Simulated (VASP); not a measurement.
## NiAgO2: the relaxed cell at several levels

Aim: relax NiAgO2 with several functionals and dispersion schemes, and compare the cells. The levels: LDA, PBEsol, r2SCAN, r2SCAN + rVV10, r2SCAN + D4, vdW-DF-cx and PBEsol + D3(BJ). The start is a computed cell from the Materials Project.

Method: LDA, spin-polarised from a ferromagnetic start; plane waves and PAW (Ni, Ag, O), in the first sound run; inputs show where later runs differ, in VASP 6.6.1.

## Step 1: Set-up

Before any relaxation, the start is as follows. It takes space group P6_3/mmc (No. 194, hexagonal). The conventional cell has a = 2.999 Å, b = 2.999 Å, c = 12.315 Å, α = 90.00°, β = 90.00°, γ = 120.00°. Nearest to Ni lie 6 O at 2.00 Å. Nearest to Ag lie 2 O at 2.07 Å. O has 3 Ni at 2.00 Å and 1 Ag at 2.07 Å nearest. Farther neighbours and most contacts between anions are not listed.

Coordinates:

```
Ni Ag O
1.0
     2.99916    0.00000    0.00000
    -1.49958    2.59735    0.00000
     0.00000    0.00000   12.31513
Ni Ag O
2 2 4
Direct
  0.00000 0.00000 0.50000
  0.00000 0.00000 0.00000
  0.66667 0.33333 0.75000
  0.33333 0.66667 0.25000
  0.33333 0.66667 0.41806
  0.66667 0.33333 0.91806
  0.66667 0.33333 0.58194
  0.33333 0.66667 0.08194
```

## Step 2: Relaxation with LDA

Properties are meant for the cell that this level of theory prefers, so cell and atoms are relaxed first (ISIF = 3) until forces and stress are small; EDIFFG sets the threshold. LDA, the lowest rung, knows the local density alone.

File INCAR:

```
SYSTEM = NiAgO2
PREC = Accurate
ENCUT = 560
EDIFF = 1E-06
NELM = 100
ISMEAR = -1
SIGMA = 0.05
LREAL = .FALSE.
ALGO = Normal
GGA = CA
NBANDS = 47
ISPIN = 2
MAGMOM = 1 1 0 0 0 0 0 0
LASPH = .TRUE.
LMAXMIX = 4
LORBIT = 11
LWAVE = .FALSE.
LCHARG = .FALSE.
KPAR = 8
IBRION = 2
NSW = 60
ISIF = 3
EDIFFG = -0.01
```

File POSCAR:

```
NiAgO2
1.0
    2.9991629743      0.0000000000      0.0000000000
   -1.4995814871      2.5973513258      0.0000000000
    0.0000000000      0.0000000000     12.3151270000
Ni Ag O
2 2 4
Direct
    0.0000000000      0.0000000000      0.5000000000
    0.0000000000      0.0000000000      0.0000000000
    0.6666666700      0.3333333300      0.7500000000
    0.3333333300      0.6666666700      0.2500000000
    0.3333333300      0.6666666700      0.4180620000
    0.6666666700      0.3333333300      0.9180620000
    0.6666666700      0.3333333300      0.5819380000
    0.3333333300      0.6666666700      0.0819380000
```

File KPOINTS:

```
Automatic mesh
0
Gamma
10 10 3
0 0 0
```

PAW data sets: Ni, Ag and O (PBE family, release 64).

On the command line:

```sh
> mpirun -np 8 vasp_std
```

The log of the run:

```text
[banner, memory and clock lines left out]
running    8 mpi-ranks, on    1 nodes
 distrk:  each k-point on    1 cores,    8 groups
 distr:  one band on    1 cores,    1 groups

 POSCAR found type information on POSCAR NiAgO
 POSCAR found :  3 types and       8 ions
|                                                                             |
|           W    W    AA    RRRRR   N    N  II  N    N   GGGG   !!!           |
|           W    W   A  A   R    R  NN   N  II  NN   N  G    G  !!!           |
|           W    W  A    A  R    R  N N  N  II  N N  N  G       !!!           |
|           W WW W  AAAAAA  RRRRR   N  N N  II  N  N N  G  GGG   !            |
|           WW  WW  A    A  R   R   N   NN  II  N   NN  G    G                |
|           W    W  A    A  R    R  N    N  II  N    N   GGGG   !!!           |
|                                                                             |
|     For optimal performance we recommend to set                             |
|       NCORE = 2 up to number-of-cores-per-socket                            |
|     NCORE specifies how many cores store one orbital (NPAR=cpu/NCORE).      |
|     This setting can greatly improve the performance of VASP for DFT.       |
|     The default, NCORE=1 might be grossly inefficient on modern             |
|     multi-core architectures or massively parallel machines. Do your        |
|     Unfortunately you need to use the default for GW and RPA                |
|     calculations (for HF NCORE is supported but not extensively tested      |
|     yet).                                                                   |
|                                                                             |

|                                                                             |
|               ----> ADVICE to this user running VASP <----                  |
|                                                                             |
|     You enforced a specific xc type in the INCAR file but a different       |
|     [... a line on the potential file left out ...]
|     I HOPE YOU KNOW WHAT YOU ARE DOING!                                     |
|                                                                             |

 LDA part: xc-table for (Slater(with rela. corr.)+CA(PZ))
 , standard interpolation
 POSCAR, INCAR and KPOINTS ok, starting setup
 FFT: planning ... GRIDC
 FFT: planning ... GRID_SOFT
 FFT: planning ... GRID
 WAVECAR not read
 entering main loop
       N       E                     dE             d eps       ncg     rms          rms(c)
DAV:   1     0.672442674444E+03    0.67244E+03   -0.32405E+04  5272   0.169E+03
DAV:   2     0.228414057986E+02   -0.64960E+03   -0.59098E+03  5579   0.421E+02
DAV:   3    -0.573751278186E+02   -0.80217E+02   -0.76266E+02  5762   0.156E+02
DAV:   4    -0.601221508074E+02   -0.27470E+01   -0.27193E+01  6294   0.301E+01
DAV:   5    -0.601751988773E+02   -0.53048E-01   -0.53024E-01  6314   0.438E+00    0.330E+01
DAV:   6    -0.691653437991E+02   -0.89901E+01   -0.10734E+02  6996   0.128E+02    0.546E+01
DAV:   7    -0.498169388422E+02    0.19348E+02   -0.25365E+01  7168   0.874E+01    0.172E+01
DAV:   8    -0.483807015572E+02    0.14362E+01   -0.80183E+00  7803   0.468E+01    0.865E+00
DAV:   9    -0.481817672557E+02    0.19893E+00   -0.23651E+00  7337   0.160E+01    0.219E+00
DAV:  10    -0.481714950832E+02    0.10272E-01   -0.21204E-01  6794   0.402E+00    0.878E-01
DAV:  11    -0.481694638479E+02    0.20312E-02   -0.93528E-03  6400   0.774E-01    0.587E-01
DAV:  12    -0.481685238883E+02    0.93996E-03   -0.27265E-03  6405   0.504E-01    0.354E-01
DAV:  13    -0.481682365795E+02    0.28731E-03   -0.11127E-03  7345   0.279E-01    0.147E-01
DAV:  14    -0.481682915817E+02   -0.55002E-04   -0.13143E-04  8089   0.124E-01    0.747E-02
DAV:  15    -0.481683408308E+02   -0.49249E-04   -0.30877E-05  7958   0.882E-02    0.370E-02
DAV:  16    -0.481683639880E+02   -0.23157E-04   -0.10569E-05  6940   0.406E-02    0.196E-02
DAV:  17    -0.481683720819E+02   -0.80939E-05   -0.81205E-06  6974   0.337E-02    0.128E-02
DAV:  18    -0.481683723080E+02   -0.22607E-06   -0.15429E-06  3986   0.107E-02
   1 F= -.48168372E+02 E0= -.48145138E+02  d E =-.481684E+02  mag=     1.2251
 curvature:   0.00 expect dE= 0.000E+00 dE for cont linesearch  0.000E+00
 trial: gam= 0.00000 g(F)=  0.207E+00 g(S)=  0.200E+01 ort = 0.000E+00 (trialstep = 0.100E+01)
 search vector abs. value=  0.221E+01
 bond charge predicted
       N       E                     dE             d eps       ncg     rms          rms(c)
DAV:   1    -0.765519029428E+02   -0.28384E+02   -0.46766E+02  6137   0.167E+02    0.448E+01
DAV:   2    -0.665869085228E+02    0.99650E+01   -0.17016E+02  7032   0.156E+02    0.593E+01
DAV:   3    -0.496890616924E+02    0.16898E+02   -0.49969E+01  6656   0.149E+02    0.124E+01
DAV:   4    -0.490037016990E+02    0.68536E+00   -0.10172E+01  6290   0.226E+01    0.842E+00
DAV:   5    -0.484668286391E+02    0.53687E+00   -0.16514E+00  7295   0.210E+01    0.349E+00
DAV:   6    -0.483972977181E+02    0.69531E-01   -0.27601E-01  6146   0.541E+00    0.232E+00
DAV:   7    -0.483879843082E+02    0.93134E-02   -0.34279E-02  5961   0.928E-01    0.159E+00
DAV:   8    -0.483850761667E+02    0.29081E-02   -0.40709E-03  7769   0.110E+00    0.937E-01
DAV:   9    -0.483828720698E+02    0.22041E-02   -0.28070E-03  8174   0.835E-01    0.547E-01
DAV:  10    -0.483820108626E+02    0.86121E-03   -0.12403E-03  7322   0.435E-01    0.235E-01
DAV:  11    -0.483819374084E+02    0.73454E-04   -0.60455E-04  7071   0.209E-01    0.831E-02
DAV:  12    -0.483819558849E+02   -0.18477E-04   -0.61518E-05  6949   0.970E-02    0.515E-02
DAV:  13    -0.483820210242E+02   -0.65139E-04   -0.55766E-05  6817   0.112E-01    0.109E-01
DAV:  14    -0.483820173682E+02    0.36560E-05   -0.26717E-05  6430   0.425E-02    0.893E-02
DAV:  15    -0.483820128353E+02    0.45329E-05   -0.16229E-05  6279   0.645E-02    0.569E-02
DAV:  16    -0.483820039225E+02    0.89129E-05   -0.89472E-06  6758   0.387E-02    0.301E-02
DAV:  17    -0.483820013852E+02    0.25373E-05   -0.59950E-06  6400   0.181E-02    0.189E-02
DAV:  18    -0.483820002260E+02    0.11591E-05   -0.66524E-07  3661   0.121E-02    0.991E-03
DAV:  19    -0.483819998231E+02    0.40292E-06   -0.10534E-06  3689   0.108E-02
   2 F= -.48382000E+02 E0= -.48361371E+02  d E =-.213628E+00  mag=    -0.0001
[...]
3 F= -.48857614E+02 E0= -.48833940E+02  d E =-.689242E+00  mag=    -0.0001
[...]
4 F= -.48857885E+02 E0= -.48834291E+02  d E =-.689513E+00  mag=    -0.0001
[...]
5 F= -.48892452E+02 E0= -.48870180E+02  d E =-.345670E-01  mag=    -0.0001
[...]
6 F= -.48892535E+02 E0= -.48870202E+02  d E =-.346495E-01  mag=    -0.0001
[...]
7 F= -.48895777E+02 E0= -.48873610E+02  d E =-.324260E-02  mag=    -0.0000
[...]
8 F= -.48895798E+02 E0= -.48873619E+02  d E =-.326284E-02  mag=    -0.0000
 curvature:  -0.43 expect dE=-0.128E-02 dE for cont linesearch -0.389E-06
 trial: gam= 0.40408 g(F)=  0.334E-03 g(S)=  0.262E-02 ort =-0.840E-04 (trialstep = 0.895E+00)
 search vector abs. value=  0.417E-02
 bond charge predicted
       N       E                     dE             d eps       ncg     rms          rms(c)
DAV:   1    -0.489129427203E+02   -0.17145E-01   -0.63611E-01  5264   0.509E+00    0.915E-01
DAV:   2    -0.489008772727E+02    0.12065E-01   -0.61888E-02  6752   0.289E+00    0.553E-01
DAV:   3    -0.489013420386E+02   -0.46477E-03   -0.25866E-02  7100   0.341E+00    0.684E-01
DAV:   4    -0.488973075307E+02    0.40345E-02   -0.71478E-03  6822   0.166E+00    0.193E-01
DAV:   5    -0.488971182764E+02    0.18925E-03   -0.63982E-04  7916   0.207E-01    0.617E-02
DAV:   6    -0.488971078408E+02    0.10436E-04   -0.68669E-05  6279   0.752E-02    0.346E-02
DAV:   7    -0.488971054752E+02    0.23657E-05   -0.40879E-05  6574   0.420E-02    0.144E-02
DAV:   8    -0.488971042870E+02    0.11882E-05   -0.22140E-06  4420   0.118E-02    0.485E-03
DAV:   9    -0.488971042221E+02    0.64908E-07   -0.84687E-07  2977   0.959E-03
   9 F= -.48897104E+02 E0= -.48875261E+02  d E =-.130659E-02  mag=    -0.0000
 trial-energy change:   -0.001307  1 .order   -0.001322   -0.002619   -0.000025
 step:   0.9042(harm=  0.9039)  dis= 0.00430  next Energy=   -48.897104 (dE=-0.131E-02)
 reached required accuracy - stopping structural energy minimisation
```

The job ended after 2.2 min (8 MPI ranks of Intel Xeon 6975P-C (Granite Rapids), shared host; peak memory 3 GiB).

The logs omit lines about the potential files and the build; timing stands in the text.

Parts of OUTCAR (step 2):

```text
ion  position               nearest neighbor table
   1  0.000  0.000  0.500-   5 2.00   7 2.00   5 2.00   7 2.00   7 2.00   5 2.00
   2  0.000  0.000  0.000-   6 2.00   8 2.00   8 2.00   6 2.00   6 2.00   8 2.00
   3  0.667  0.333  0.750-   6 2.07   7 2.07
   4  0.333  0.667  0.250-   5 2.07   8 2.07
   5  0.333  0.667  0.418-   1 2.00   1 2.00   1 2.00   4 2.07
   6  0.667  0.333  0.918-   2 2.00   2 2.00   2 2.00   3 2.07
   7  0.667  0.333  0.582-   1 2.00   1 2.00   1 2.00   3 2.07
   8  0.333  0.667  0.082-   2 2.00   2 2.00   2 2.00   4 2.07

  LATTYP: Found a hexagonal cell.
 ALAT       =     2.9991629743
 C/A-ratio  =     4.1061879950

 Subroutine GETGRP returns: Found 24 space group operations
 (whereof 12 operations were pure point group operations)

The static configuration has the point symmetry D_3d.
 The point group associated with its full space group is D_6h.

 Found     28 irreducible k-points:

   k-points           NKPTS =     28   k-points in BZ     NKDIM =     28   number of bands    NBANDS=     47

   dimension x,y,z NGX =    24 NGY =   24 NGZ =   96
   dimension x,y,z NGXF=    48 NGYF=   48 NGZF=  192

   ENCUT  =  560.0 eV  41.16 Ry    6.42 a.u.   5.79  5.79 23.76*2*pi/ulx,y,z

   NELECT =      66.0000    total number of electrons

 k-points in reciprocal lattice and weights: Automatic mesh
   0.00000000  0.00000000  0.00000000       0.003
   0.10000000 -0.00000000  0.00000000       0.020
   0.20000000 -0.00000000  0.00000000       0.020
   0.30000000 -0.00000000  0.00000000       0.020
   0.40000000  0.00000000  0.00000000       0.020
   0.50000000  0.00000000  0.00000000       0.010
   0.10000000  0.10000000  0.00000000       0.020
   0.20000000  0.10000000  0.00000000       0.040
   0.30000000  0.10000000  0.00000000       0.040
[...]
0.40000000  0.20000000  0.33333333       0.040
   0.30000000  0.30000000  0.33333333       0.040

 average (electrostatic) potential at core
       1 -84.7639       2 -84.7639       3 -71.9120       4 -71.9120       5 -69.0880
       6 -69.0880       7 -69.0880       8 -69.0880

 E-fermi :   7.1980

 spin component 1
 k-point     1 :       0.0000    0.0000    0.0000
  band No.  band energies     occupation
    ...
     28       4.5827      1.00000
     29       4.9551      1.00000
     30       4.9551      1.00000
     31       5.0375      1.00000
     32       5.6610      1.00000
     33       7.9637      0.00000
     34       7.9637      0.00000
     35       8.1375      0.00000
     36       8.1375      0.00000
     37       8.2717      0.00000
    ...

 k-point     2 :       0.1000   -0.0000    0.0000
  band No.  band energies     occupation
    ...
     28       4.9989      1.00000
     29       5.0205      1.00000
     30       5.0893      1.00000
     31       5.2519      1.00000
     32       5.7601      1.00000
     33       7.5989      0.00033
     34       7.8510      0.00000
     35       7.8926      0.00000
     36       8.0689      0.00000
     37       8.4436      0.00000
    ...

 k-point     3 :       0.2000   -0.0000    0.0000
  band No.  band energies     occupation
    ...
     29       5.2411      1.00000
     30       5.3217      1.00000
     31       5.5081      1.00000
     32       5.8001      1.00000
     33       6.8222      0.99946
     34       7.3428      0.05237
     35       7.7652      0.00001
     36       7.9486      0.00000
     37       8.7336      0.00000
     38       9.5578      0.00000
    ...

 k-point     4 :       0.3000   -0.0000    0.0000
  band No.  band energies     occupation
    ...
     30       5.3819      1.00000
     31       5.4625      1.00000
     32       5.6549      1.00000
     33       6.2441      1.00000
     34       7.1504      0.72173
     35       7.7313      0.00002
     36       7.9239      0.00000
     37       8.8841      0.00000
     38       9.6728      0.00000
     39      14.7730      0.00000
    ...

 k-point     5 :       0.4000    0.0000    0.0000
  band No.  band energies     occupation
    ...
     29       5.2041      1.00000
     30       5.3806      1.00000
     31       5.4701      1.00000
     32       5.5360      1.00000
     33       6.7259      0.99992
     34       7.2693      0.19377
     35       7.7845      0.00001
     36       7.9859      0.00000
     37       8.9429      0.00000
     38       9.6603      0.00000
    ...

 k-point     6 :       0.5000    0.0000    0.0000
  band No.  band energies     occupation
    ...
     28       5.0407      1.00000
     29       5.1472      1.00000
     30       5.3995      1.00000
     31       5.6205      1.00000
     32       5.8095      1.00000
     33       7.3563      0.04047
     34       7.6580      0.00010
     35       7.8173      0.00000
     36       8.0225      0.00000
     37       9.1988      0.00000
    ...

  Total       -0.0291642     -0.0291642      0.0249336     -0.0000000      0.0000000     -0.0000000
  in kB       -0.5463952     -0.5463952      0.4671354     -0.0000000      0.0000000     -0.0000000
  external PRESSURE =      -0.2085517 kB  Pullay stress =       0.0000000 kB

  energy-cutoff  :      560.00
  volume of cell :       85.52
      direct lattice vectors                 reciprocal lattice vectors
     2.857742052 -0.000000000 -0.000000000     0.349926614  0.202030225 -0.000000000
    -1.428871026  2.474877214  0.000000000     0.000000000  0.404060450 -0.000000000
     0.000000000 -0.000000000 12.091408754     0.000000000  0.000000000  0.082703349

 POSITION                                       TOTAL-FORCE (eV/Angst)
 -----------------------------------------------------------------------------------
      2.85774     -0.00000      6.04570         0.000000      0.000000      0.000000
      2.85774     -0.00000      0.00000         0.000000      0.000000      0.000000
      1.42887      0.82496      9.06856         0.000000      0.000000      0.000000
     -0.00000      1.64992      3.02285        -0.000000     -0.000000     -0.000000
     -0.00000      1.64992      5.08583        -0.000000     -0.000000      0.007060
      1.42887      0.82496     11.13154         0.000000      0.000000      0.007060
      1.42887      0.82496      7.00558         0.000000     -0.000000     -0.007060
     -0.00000      1.64992      0.95987        -0.000000     -0.000000     -0.007060
 -----------------------------------------------------------------------------------
    total drift:                                0.000000     -0.000000     -0.000000

  FREE ENERGIE OF THE ION-ELECTRON SYSTEM (eV)
  ---------------------------------------------------
  free  energy   TOTEN  =       -48.8971042221 eV

  energy  without entropy=      -48.8534173429  energy(sigma->0) =      -48.87526078

 reached required accuracy - stopping structural energy minimisation

 total charge
# of ion       s       p       d       tot
------------------------------------------
    1        0.464   0.704   8.313   9.480
    2        0.464   0.704   8.313   9.480
    3        0.424   0.328   9.145   9.896
    4        0.424   0.328   9.145   9.896
    5        1.563   3.370   0.000   4.933
    6        1.563   3.370   0.000   4.933
    7        1.563   3.370   0.000   4.933
    8        1.563   3.370   0.000   4.933
--------------------------------------------------
tot          8.028  15.543  34.914  58.486

 magnetization (x)
# of ion       s       p       d       tot
------------------------------------------
    1        0.000  -0.000  -0.000  -0.000
    2        0.000  -0.000  -0.000  -0.000
    3       -0.000  -0.000   0.000  -0.000
    4       -0.000  -0.000   0.000  -0.000
    5       -0.000  -0.000   0.000  -0.000
    6       -0.000  -0.000   0.000  -0.000
    7       -0.000  -0.000   0.000  -0.000
    8       -0.000  -0.000   0.000  -0.000
--------------------------------------------------
tot         -0.000  -0.000  -0.000  -0.000

[... 4 further parts left out ...]
```

CONTCAR:

```
NiAgO2
   1.00000000000000
     2.8577420519695145   -0.0000000000026655   -0.0000000000000000
    -1.4288710259394233    2.4748772144411788    0.0000000000000000
     0.0000000000000000   -0.0000000000000000   12.0914087538385218
  Ni              Ag              O
     2     2     4
Direct
     1.0000000000000000    0.0000000000000000    0.5000000000000000
     1.0000000000000000    0.0000000000000000    0.0000000000000000
     0.6666666699999979    0.3333333300000021    0.7500000000000000
     0.3333333300000021    0.6666666699999979    0.2500000000000000
     0.3333333300000021    0.6666666699999979    0.4206153011986463
     0.6666666699999979    0.3333333300000021    0.9206153011986462
     0.6666666699999979    0.3333333300000021    0.5793846988013538
     0.3333333300000021    0.6666666699999979    0.0793846988013538
```

The moments of the start collapse, so the state is non-magnetic; other starts or orders were not tried. The PAW data sets were made with PBE, though LDA sets exist; this is a small mismatch. After so large a change of volume the plane waves of the start cell no longer fit, so the final stress carries a basis-set error. Oxides and halides of Ni are often magnetic insulators, and a metal at this level, without U or exact exchange, may be an artefact. The run keeps the 24 symmetry operations of its start, so it cannot find a distortion of lower symmetry.

The steps of the relaxation:

| step | energy less that of the first step (eV) | largest force (eV/Å) | pressure (GPa) | volume (Å³) |
| --- | --- | --- | --- | --- |
| 1 | 0.0000 | 1.0356 | -17.57 | 95.93 |
| 2 | -0.2136 | 0.6966 | 22.94 | 78.81 |
| 3 | -0.6892 | 0.2981 | 0.15 | 85.84 |
| 4 | -0.6895 | 0.2767 | 0.63 | 85.65 |
| 5 | -0.7241 | 0.1798 | 0.54 | 85.55 |
| 6 | -0.7242 | 0.1582 | 0.49 | 85.56 |
| 7 | -0.7274 | 0.0323 | -0.77 | 85.92 |
| 8 | -0.7274 | 0.0416 | -0.70 | 85.89 |
| 9 | -0.7287 | 0.0071 | -0.02 | 85.52 |

| conventional cell, symmetrised | before | after | change |
| --- | --- | --- | --- |
| a (Å) | 2.999 | 2.858 | -4.7 % |
| b (Å) | 2.999 | 2.858 | -4.7 % |
| c (Å) | 12.315 | 12.091 | -1.8 % |
| volume (Å³/atom) | 11.99 | 10.69 | -10.9 % |

The atoms that moved most (Å, as changes of fractional coordinates times the final cell):

| atom | dx | dy | dz | length |
| --- | --- | --- | --- | --- |
| O5 | 0.000 | 0.000 | 0.031 | 0.031 |
| O8 | 0.000 | 0.000 | -0.031 | 0.031 |
| O7 | 0.000 | 0.000 | -0.031 | 0.031 |
| O6 | 0.000 | 0.000 | 0.031 | 0.031 |

The relaxed structure:

```xyz
8
Lattice="2.8577 0.0000 0.0000 -1.4289 2.4749 0.0000 0.0000 0.0000 12.0914" Properties=species:S:1:pos:R:3 pbc="T T T"
Ni    0.0000    0.0000    6.0457
Ni    0.0000    0.0000    0.0000
Ag    1.4289    0.8250    9.0686
Ag    0.0000    1.6499    3.0229
O     0.0000    1.6499    5.0858
O     1.4289    0.8250   11.1315
O     1.4289    0.8250    7.0056
O     0.0000    1.6499    0.9599
```

This step gave:

```yaml
electrons: 66
bands: 47
irreducible_k_points: 28
symmetry_operations: 24
free_energy_toten: -48.90 eV
energy_at_zero_smearing: -48.88 eV
fermi_energy: 7.198 eV
pressure: -0.02086 GPa
metallic: yes
scf_cycles_over_all_ionic_steps: 95
```

(Continued in part 2 of 4.)

[Lines on the potential files, build, host, timing and source positions are cut from VASP's logs without a mark.]

[Logs are printed without paths, hosts, clocks, repeated set-up lines and the standing remarks that a program may print on its own settings, such as how far it seeks lower states.]

[Hosts, paths, dates, database ids (printed as entryN), source tags and the programs' standing remarks are cut or masked in the printed files.]

[A measured line is paired with the nearest computed mode of its activity, which favours agreement.]

[In band tables of VASP the shares of atoms and orbitals are scaled to a sum of 1 inside the atoms' spheres.]
